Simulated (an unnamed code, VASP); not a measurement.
# Ag4W11 in two plane-wave programs, part 2 of 2

One calculation is typed for both programs; each brings its own data sets and cutoff. How far apart do they land? The cell is taken from a series of runs on this material, whose earlier steps may have relaxed, scaled, displaced or heated it; both programs get it as it stands.

VASP 6.6.1 and the unnamed code.

So far. Step 2 (VASP: single point, PBE): The run ends at a pressure of -3.77 GPa, with forces up to 0.037 eV/Å.

## (3) the unnamed code: single point, PBE

Level of this step: the unnamed code beside VASP: Kohn-Sham DFT, plane waves, PBE (unnamed code).

The unnamed code runs on its default PAW (the set named soft_2) files.

The same cell, functional, mesh and smearing now go to the unnamed code, which takes its cutoff from its data sets.

input.yaml reads:

```yaml
crystal:
  lattice:
    - [-4.00137081, 4.00137081, 4.00137081]
    - [4.00137081, -4.00137081, 4.00137081]
    - [4.00137081, 4.00137081, -4.00137081]
  atoms:
    - { symbol: W, position: [0.49969343, 0.75001585, 0.24906063] }
    - { symbol: W, position: [0.49992467, 0.24997652, 0.74904452] }
    - { symbol: W, position: [0.99951553, 0.74956501, 0.74892133] }
    - { symbol: W, position: [0.252582, 0.99056437, 0.2432252] }
    - { symbol: W, position: [0.74678082, 0.50941511, 0.25486547] }
    - { symbol: W, position: [0.74627134, 0.99066258, 0.73709682] }
    - { symbol: W, position: [0.25355251, 0.50935968, 0.76149959] }
    - { symbol: W, position: [0.25326196, 0.24477218, 0.99053087] }
    - { symbol: W, position: [0.74612614, 0.7380002, 0.99052658] }
    - { symbol: W, position: [0.74660361, 0.25509053, 0.50808319] }
    - { symbol: W, position: [0.25338647, 0.76208808, 0.50804881] }
    - { symbol: Ag, position: [0.4681867, 0.48362886, 0.48342822] }
    - { symbol: Ag, position: [0.00056244, 0.01590727, 0.48437641] }
    - { symbol: Ag, position: [0.99952406, 0.48399625, 0.01465007] }
    - { symbol: Ag, position: [0.53135846, 0.01645035, 0.01525629] }
hamiltonian:
  xc: pbe
  pseudopotentials: { kind: paw }
kpoints:
  mp_grid: { grid: [3, 3, 3] }
scf:
  occupations: { method: methfessel_paxton, width: 0.15 }
  n_extra_bands: 7
output:
  forces: true
  eigenvalues: true
  write_density: true
  write_potential: true
  elf: true
  volumetric_format: npy
```

Started as:

```console
$ dft run input.yaml --threads 4 --pin off --max-ram 9216MiB --backend cpu --events-out ev --progress --plain --runs-dir out
```

Numbers of over 12 decimals in the logs are rounded to 6 here.

The program printed:

```text
scf.n_extra_bands = 7 over 115 filled bands (N_el = 230.0): the run solves 122 bands
Engine: dft, aarch64-unknown-linux-gnu
Pseudopotentials: kind: paw
Pseudopotential: W, paw, valence charge 14, recommended cutoff 420 eV (normal), W.paw
Pseudopotential: Ag, paw, valence charge 19, recommended cutoff 420 eV (normal), Ag.paw
Functional definition: PBE
  parameter kappa = 0.804
  parameter beta = 0.066725
  exchange = pbe_x(kappa = kappa, mu = beta*pi^2/3)
  correlation = pbe_c(beta = beta)
Crystal: 15 atoms, lattice volume = 256.263 Å³
Basis set: ecut = 420 eV, 5017 PW (Γ), exchange–correlation on 96×96×96 points (8 copies of the dense FFT grid, shifted against one another)
Bands: 122, of which v1, the nominal top of the filled ones, is band 115 counted from 1 (114 counted from 0)
Symmetry: 1 space group operations
Space group: P1 (ITA 1), of the structure as read, at distance tolerance 6.4e-5 Å
k-points: 14 of 27 (time reversal used)
Non-local potential: W, projectors of the file, l = 0: 3, l = 1: 2, l = 2: 2, l = 3: 1
Non-local potential: Ag, projectors of the file, l = 0: 3, l = 1: 2, l = 2: 2, l = 3: 1
PAW form: soft (Blöchl's): semilocal exchange-correlation on the pseudo side does not see the compensation charge
PAW one-centre angular grid: W, 590 points (default); XC on 64 Gauss nodes
PAW one-centre angular grid: Ag, 590 points (default); XC on 64 Gauss nodes
Initial density: superposition of atomic densities (neutral atoms: chi_scale 0, normalization atom), corrected by the library's trained network
Initial wavefunctions: pseudopotential atomic-orbital guess
Functional: x = pbe(κ = 0.804, μ = 0.219515), c = pbe(β = 0.066725)
SCF iter   1: F=—  HF=-144584.693805 eV  |F-HF|=—  |Δ(HF+E_count)|=         —  Δρ=6.99e-3  dr2=1.99e-1  ethr=1.77e-3  ⟨swp⟩=5.0  Hψ=5849  notcnv=0
preconditioner: auto → Kerker (q_TF=auto, 2.680 Å⁻¹)  [metal: Δε(μ)=0.033 eV  Ē_g=4.364 eV  σ=0.150 eV  W_gap=0.18  n_scr=78 (ndim 8)  ℏωp=24.3 eV  f_vac=0.007  D(μ)=9.19/eV (n_scr^D=78)]
SCF iter   2: F=—  HF=-144584.673742 eV  |F-HF|=—  |Δ(HF+E_count)|=   2.01e-2  S|Δr|=    0.00e0  Δρ=3.33e-3  dr2=1.95e-2  ethr=8.65e-5  ⟨swp⟩=1.9  Hψ=2310  notcnv=0
SCF iter   3: F=—  HF=-144584.672238 eV  |F-HF|=—  |Δ(HF+E_count)|=   1.50e-3  S|Δr|=    0.00e0  Δρ=1.42e-3  dr2=4.66e-3  ethr=8.46e-6  ⟨swp⟩=2.2  Hψ=2303  notcnv=0
SCF iter   4: F=—  HF=-144584.671842 eV  |F-HF|=—  |Δ(HF+E_count)|=   3.96e-4  S|Δr|=    0.00e0  Δρ=2.29e-4  dr2=2.14e-4  ethr=2.02e-6  ⟨swp⟩=2.0  Hψ=2488  notcnv=0
SCF iter   5: F=—  HF=-144584.671828 eV  |F-HF|=—  |Δ(HF+E_count)|=   1.39e-5  S|Δr|=    0.00e0  Δρ=1.42e-4  dr2=1.21e-4  ethr=9.33e-8  ⟨swp⟩=2.0  Hψ=2497  notcnv=0
SCF iter   6: F=—  HF=-144584.671793 eV  |F-HF|=—  |Δ(HF+E_count)|=   3.45e-5  S|Δr|=    0.00e0  Δρ=3.71e-5  dr2=5.87e-6  ethr=5.24e-8  ⟨swp⟩=2.0  Hψ=2177  notcnv=0
SCF iter   7: F=—  HF=-144584.671384 eV  |F-HF|=—  |Δ(HF+E_count)|=   4.09e-4  S|Δr|=    0.00e0  Δρ=1.55e-5  dr2=1.75e-6  ethr=2.55e-9  ⟨swp⟩=2.0  Hψ=2485  notcnv=0
SCF iter   8: F=—  HF=-144584.671384 eV  |F-HF|=—  |Δ(HF+E_count)|=   8.24e-8  S|Δr|=    0.00e0  Δρ=1.33e-5  dr2=1.23e-6  ethr=7.59e-10  ⟨swp⟩=2.0  Hψ=2483  notcnv=0
SCF iter   9: F=—  HF=-144584.671384 eV  |F-HF|=—  |Δ(HF+E_count)|=   5.77e-8  S|Δr|=    0.00e0  Δρ=4.01e-6  dr2=1.08e-7  ethr=5.34e-10  ⟨swp⟩=2.0  Hψ=2188  notcnv=0
SCF iter  10: F=-144584.671384 eV  HF=-144584.671384 eV  |F-HF|=2.09e-8  |Δ(HF+E_count)|=   1.47e-8  S|Δr|=    0.00e0  Δρ=2.79e-6  dr2=2.70e-8  ethr=4.35e-11  ⟨swp⟩=10.1  Hψ=12182  notcnv=0
SCF 1 converged in 10 iterations: F = -144584.671384 eV  dr2 = 2.70e-8
  greatest PAW one-centre occupation: 1.001 electrons in one spin orbital (limit 2), on the Ag atom at site 12 (counted from 0), in its partial waves of l = 0
SCF converged after 10 iterations
Stability not checked: this state was not tested for a lower state beside it, because cold or Methfessel-Paxton smearing, or corrected tetrahedra, fill the levels in a way that the test cannot read (fill_not_monotonic; see scf.lower_state_search)
Free energy (F): -144584.671384 eV
Harris-Foulkes:  -144584.671384 eV  (|F-HF|=2.09e-8)
Internal energy: -144584.673750 eV  (E = F + TS)
E sigma→0 (E₀):  -144584.671976 eV
Entropy (-TS):   0.002366 eV (0.158 meV/atom)
Fermi energy:    19.702399 eV
--- Per-component energies (eV) ---
  E_band       = -2100.727729
  E_kinetic    = 7034.500526
  E_local      = -17371.730612  (includes V_loc(G=0)·N_el)
  E_nonlocal   = 320.321163
  E_hartree    = 7236.292135
  E_xc         = -3669.435178
  E_vxc        = -3558.753200  (∫ρ·V_xc dr)
  E_paw        = -109781.452903  (= ΣΔE_a)
  E_vpaw       = -2997.662201  (= ΣTr[D̂ρ^β])
  E_aug_tail   = 0.000494  (compensation charges beyond the density's cutoff)
  E_ewald      = -28353.169375
  E_smearing   = 0.002366  (= −TS)
  E_closure    = 0.000000  (closes the sum)
  Σ components = -144584.671384   (vs F -144584.671384, Δ=0.00e0)
--- Forces (eV/Å), atoms counted from 1 ---
  atom   1  W      0.00893640     0.02446667    -0.00176803
  atom   2  W      0.00559041     0.01317859    -0.00528396
  atom   3  W      0.01584457     0.01187240     0.00983165
  atom   4  W      0.03906703    -0.06814027     0.01287325
  atom   5  W     -0.03947750     0.07159473    -0.02183819
  atom   6  W      0.02990420     0.06820944     0.01581216
  atom   7  W     -0.03128055    -0.07267185    -0.02616770
  atom   8  W      0.02418731    -0.00185140    -0.07929168
  atom   9  W      0.02550505     0.01559456     0.08447405
  atom  10  W     -0.02854715    -0.01526788     0.07519220
  atom  11  W     -0.03236788    -0.00366647    -0.07392709
  atom  12  Ag    -0.00509352    -0.01433029     0.03043035
  atom  13  Ag    -0.00247166    -0.03708690    -0.01403140
  atom  14  Ag     0.00209645     0.00638249     0.00644111
  atom  15  Ag    -0.01189047     0.00171514    -0.01274478
  max |Σ_I F_I| component: 2.67e-6 eV/Å
--- Band table (eV; the first three rows and the last of 14) ---
  k-point 0: bands = [... 111 lower, 19.3917, 19.6748, 19.6770, 19.7501, 20.3530, 20.4190, 20.4227, 20.4344, ... 3 higher]
  k-point 1: bands = [... 111 lower, 18.9169, 19.1733, 19.1778, 19.8172, 20.0654, 20.1396, 20.4205, 20.4321, ... 3 higher]
  k-point 2: bands = [... 111 lower, 18.9195, 19.1726, 19.1765, 19.8233, 20.0647, 20.1432, 20.4173, 20.4231, ... 3 higher]
  k-point 13: bands = [... 111 lower, 19.2939, 19.4703, 19.4755, 19.7775, 19.7845, 20.0326, 20.0817, 20.0839, ... 3 higher]
```

Elapsed: 17 s, on 4 threads of Arm Neoverse V2, shared host; peak memory 1.1 GiB.

## (4) Differences

Known differences besides the potentials themselves: the data sets hold 230 valence electrons in the unnamed code (default PAW (the set named soft_2) files) and 110 in VASP; the cutoff is 420 eV in the unnamed code and 400 eV in VASP. Total energies have different zeros and are not compared.

At this near-relaxed geometry the largest component of a force difference is 74 meV/Å.

## (5) Other set-ups

Further runs change the set-up of one program: the unnamed code's method, potentials or start, or VASP's data sets, cutoff or form of LDA. The table gives the unnamed code less VASP for each quantity, since a change that brings one quantity closer may part another.

```
                                                                run  r.m.s. force difference (meV/Å)
                                                           as above                               38
VASP with the data sets W_sv_GW and Ag_sv_GW and a cutoff of 570 eV                              1.4
```

## (6) What came out

| Item | Value |
| --- | --- |
| r.m.s. force difference (single point, PBE) | 38 meV/Å |

In words: The r.m.s. force difference is 38 meV/Å (single point, PBE), beyond the 12 meV/Å picked in this series as the mark of a large difference. Single point, PBE, VASP with the data sets W_sv_GW and Ag_sv_GW and a cutoff of 570 eV: r.m.s. force difference goes from 38 to 1.4 meV/Å. Such differences can come from data sets, numerical settings and the points named under the comparisons, not from the functional's error against experiment.

[Lines on the potential files, build, host, timing and source positions are cut from VASP's logs without a mark.]

[Logs are printed without paths, hosts, clocks, repeated set-up lines and the standing remarks that a program may print on its own settings, such as how far it seeks lower states.]

[Hosts, paths, dates, database ids (printed as entryN), source tags and the programs' standing remarks are cut or masked in the printed files.]
